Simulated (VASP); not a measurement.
# CdSe (F-43m) in VASP: a run that goes wrong, beside a sound one

A flawed run on CdSe and a sound one for comparison.

Program: VASP 6.6.1. These are calculated values, not measurements. Logs are shortened: lines on timing, memory, paths and dates and some standing lists are left out, and cuts for length are marked.

## Step 1: The crystal as given

It takes space group F-43m (No. 216, cubic). Conventional cell: a = 6.141 Å, b = 6.141 Å, c = 6.141 Å, α = 90.00°, β = 90.00°, γ = 90.00°. Around Cd (site symmetry -43m) lie 4 Se at 2.66 Å. Se (site symmetry -43m) has 4 Cd at 2.66 Å as nearest neighbours.

Measurements of this composition are mostly on another form, of space group No. 186.

## Step 2: A run with an altered input

The input, INCAR:

```
ALGO = Normal
EDIFF = 1E-7
EDIFFG = -0.005
ENCUT = 200
GGA = PS
GGA_COMPAT = F
IBRION = 2
ISIF = 3
ISMEAR = 0
LASPH = T
LCHARG = F
LREAL = F
LWAVE = F
NELM = 80
NSW = 20
PREC = Low
SIGMA = 0.02
```

The input, KPOINTS:

```
k-points
0
Gamma
  6 6 6
```

The input, POSCAR:

```
CdSe
1.0
    0.0000000000      3.0702711986      3.0702711986
    3.0702711986      0.0000000000      3.0702711986
    3.0702711986      3.0702711986      0.0000000000
Cd Se
1 1
Direct
    0.0000000000      0.0000000000      0.0000000000
    0.2500000000      0.2500000000      0.2500000000
```

Potentials or basis: VASP PAW PBE potentials, release 64 (Cd, Se).

The run is started by

```bash
$ cat potpaw_PBE.64/Cd/POTCAR potpaw_PBE.64/Se/POTCAR > POTCAR
$ mpirun -np 1 vasp_std > vasp.out
```

OUTCAR:

```text
EDIFF = 1E-7
   EDIFFG = -0.005
   ENCUT = 200
   GGA = PS
   IBRION = 2
   ISIF = 3
   ISMEAR = 0
   LASPH = T
   LREAL = F
   NELM = 80
   NSW = 20
   PREC = Low

 ion  position               nearest neighbor table
   1  0.000  0.000  0.000-   2 2.66   2 2.66   2 2.66   2 2.66
   2  0.250  0.250  0.250-   1 2.66   1 2.66   1 2.66   1 2.66

[... 711 lines left out ...]
 cond. band min:       3.3068937427   @ k =   0.0000   0.0000   0.0000
 fundamental gap:      0.8240671296
 Fermi energy:         2.6446940340

 k-point     1 :       0.0000    0.0000    0.0000
  band No.  band energies     occupation
      1     -11.3829      2.00000
      2      -6.3920      2.00000
      3      -6.3920      2.00000
      4      -6.3919      2.00000
      5      -5.7634      2.00000
      6      -5.7634      2.00000
      7       2.4828      2.00000
      8       2.4828      2.00000
      9       2.4828      2.00000
     10       3.3069      0.00000
     11       8.2505      0.00000
     12       8.2505      0.00000
     13       8.2505      0.00000
[... 267 lines left out ...]
  FREE ENERGIE OF THE ION-ELECTRON SYSTEM (eV)
  ---------------------------------------------------
  free  energy   TOTEN  =        -7.0560990484 eV

  energy  without entropy=       -7.0560990484  energy(sigma->0) =       -7.05609905

 reached required accuracy - stopping structural energy minimisation
```

Wall time 21 s (1 thread of Intel Xeon Platinum 8488C (Sapphire Rapids), shared host); peak memory 0.11 GiB.

The calculation finished and met its thresholds. What is wrong with the input: cell relaxed at a low cutoff. The program ran through all the same, so the numbers look like a result but aren't the crystal's properties.

## Step 3: Xc cell, PBEsol

POSCAR is that of step 2.

The input, INCAR.step1:

```
ALGO = Normal
EDIFF = 1E-7
EDIFFG = -0.005
ENCUT = 600
GGA = PS
GGA_COMPAT = F
IBRION = 2
ISIF = 3
ISMEAR = 0
LASPH = T
LCHARG = F
LREAL = F
LWAVE = F
NELM = 150
NSW = 60
PREC = Accurate
SIGMA = 0.02
```

The input, INCAR.step2:

```
ALGO = Normal
EDIFF = 1E-7
EDIFFG = -0.005
ENCUT = 600
GGA = PS
GGA_COMPAT = F
IBRION = 2
ISIF = 3
ISMEAR = 0
LASPH = T
LCHARG = F
LREAL = F
LWAVE = F
NELM = 150
NSW = 40
PREC = Accurate
SIGMA = 0.02
```

The input, INCAR.step3:

```
ALGO = Normal
EDIFF = 1E-7
ENCUT = 600
GGA = PS
GGA_COMPAT = F
ISIF = 2
ISMEAR = 0
LASPH = T
LCHARG = F
LREAL = F
LWAVE = F
NBANDS = 16
NELM = 150
PREC = Accurate
SIGMA = 0.02
```

KPOINTS is that of step 2.

The input, KPOINTS_OPT:

```
path GXWKGLUWLK,UX
8
line-mode
reciprocal
 0.0000000000  0.0000000000  0.0000000000  G
 0.5000000000  0.0000000000  0.5000000000  X

 0.5000000000  0.0000000000  0.5000000000  X
 0.5000000000  0.2500000000  0.7500000000  W

 0.5000000000  0.2500000000  0.7500000000  W
 0.3750000000  0.3750000000  0.7500000000  K

 0.3750000000  0.3750000000  0.7500000000  K
 0.0000000000  0.0000000000  0.0000000000  G

 0.0000000000  0.0000000000  0.0000000000  G
 0.5000000000  0.5000000000  0.5000000000  L

 0.5000000000  0.5000000000  0.5000000000  L
 0.6250000000  0.2500000000  0.6250000000  U

 0.6250000000  0.2500000000  0.6250000000  U
 0.5000000000  0.2500000000  0.7500000000  W

 0.5000000000  0.2500000000  0.7500000000  W
 0.5000000000  0.5000000000  0.5000000000  L

 0.5000000000  0.5000000000  0.5000000000  L
 0.3750000000  0.3750000000  0.7500000000  K

 0.6250000000  0.2500000000  0.6250000000  U
 0.5000000000  0.0000000000  0.5000000000  X
```

Potentials or basis: VASP PAW PBE potentials, release 64 (Cd, Se).

The run is started by

```bash
$ cat potpaw_PBE.64/Cd/POTCAR potpaw_PBE.64/Se/POTCAR > POTCAR
$ cp INCAR.step1 INCAR
$ cp POSCAR.step1 POSCAR
$ mpirun -np 1 vasp_std > vasp.out
$ cp CONTCAR POSCAR
$ rm WAVECAR CHG
$ cp INCAR.step2 INCAR
$ mpirun -np 1 vasp_std > vasp.out
$ cp CONTCAR POSCAR
$ rm WAVECAR CHG
$ cp INCAR.step3 INCAR
$ mpirun -np 1 vasp_std > vasp.out
```

Wall time 1.7 min (1 thread of Intel Xeon Platinum 8488C (Sapphire Rapids), shared host); peak memory 0.22 GiB.

The run converged. Its results:

```yaml
Free_energy: -6.1729 eV
Relaxed_volume: 28.28 Å³/atom
Relaxed_cell: a = 4.309 Å, b = 4.309 Å, c = 4.309 Å, α = 60.00°, β = 60.00°, γ = 60.00°
Space_group_after_relaxing_to_0.05_Å: F-43m (No. 216)
Pressure_after_relaxing: 0.0 GPa
Band_gap_on_the_k_mesh: 0.47 eV, direct
Band_gap_along_the_path: 0.47 eV, direct
```

The path:
```
step  energy change (eV)  largest force (eV/Å)  pressure (GPa)  volume (Å³)
   1              0.0000                0.0000           -1.14        57.88
   2             -0.0044                0.0000            0.37        56.17
   3             -0.0048                0.0000            0.00        56.56
```

Final structure:
```cif
data_structure
_symmetry_space_group_name_H-M 'P 1'
_symmetry_Int_Tables_number 1
_cell_length_a 4.3086
_cell_length_b 4.3086
_cell_length_c 4.3086
_cell_angle_alpha 60.000
_cell_angle_beta 60.000
_cell_angle_gamma 60.000
_cell_volume 56.56
loop_
_atom_site_label
_atom_site_type_symbol
_atom_site_fract_x
_atom_site_fract_y
_atom_site_fract_z
_atom_site_occupancy
Cd1 Cd 0.00000 0.00000 0.00000 1
Se1 Se 0.25000 0.25000 0.25000 1
```

Levels at the corners of the path, in eV from the valence-band top:
| point | band 6 | band 7 | band 8 | band 9 | band 10 | band 11 | band 12 | band 13 |
| --- | --- | --- | --- | --- | --- | --- | --- | --- |
| Γ | -7.52 | 0.00 | 0.00 | 0.00 | 0.47 | 5.85 | 5.85 | 5.85 |
| X | -7.17 | -4.11 | -1.86 | -1.86 | 3.01 | 3.67 | 8.95 | 10.09 |
| X | -7.17 | -4.11 | -1.86 | -1.86 | 3.01 | 3.67 | 8.95 | 10.09 |
| W | -7.05 | -4.01 | -2.25 | -2.23 | 4.97 | 5.10 | 6.36 | 7.46 |
| W | -7.05 | -4.01 | -2.25 | -2.23 | 4.97 | 5.10 | 6.36 | 7.46 |
| K | -7.08 | -4.04 | -2.55 | -1.52 | 3.60 | 5.07 | 8.12 | 8.52 |
| K | -7.08 | -4.04 | -2.55 | -1.52 | 3.60 | 5.07 | 8.12 | 8.52 |
| Γ | -7.52 | 0.00 | 0.00 | 0.00 | 0.47 | 5.85 | 5.85 | 5.85 |
| Γ | -7.52 | 0.00 | 0.00 | 0.00 | 0.47 | 5.85 | 5.85 | 5.85 |
| L | -7.23 | -4.42 | -0.75 | -0.75 | 2.28 | 6.36 | 6.36 | 7.27 |
| L | -7.23 | -4.42 | -0.75 | -0.75 | 2.28 | 6.36 | 6.36 | 7.27 |
| U | -7.08 | -4.04 | -2.55 | -1.52 | 3.60 | 5.07 | 8.12 | 8.52 |
| U | -7.08 | -4.04 | -2.55 | -1.52 | 3.60 | 5.07 | 8.12 | 8.52 |
| W | -7.05 | -4.01 | -2.25 | -2.23 | 4.97 | 5.10 | 6.36 | 7.46 |
| W | -7.05 | -4.01 | -2.25 | -2.23 | 4.97 | 5.10 | 6.36 | 7.46 |
| L | -7.23 | -4.42 | -0.75 | -0.75 | 2.28 | 6.36 | 6.36 | 7.27 |
| L | -7.23 | -4.42 | -0.75 | -0.75 | 2.28 | 6.36 | 6.36 | 7.27 |
| K | -7.08 | -4.04 | -2.55 | -1.52 | 3.60 | 5.07 | 8.12 | 8.52 |
| U | -7.08 | -4.04 | -2.55 | -1.52 | 3.60 | 5.07 | 8.12 | 8.52 |
| X | -7.17 | -4.11 | -1.86 | -1.86 | 3.01 | 3.67 | 8.95 | 10.09 |

Caveat: the PAW data sets were made with another functional, which shifts forces and pressure a little.
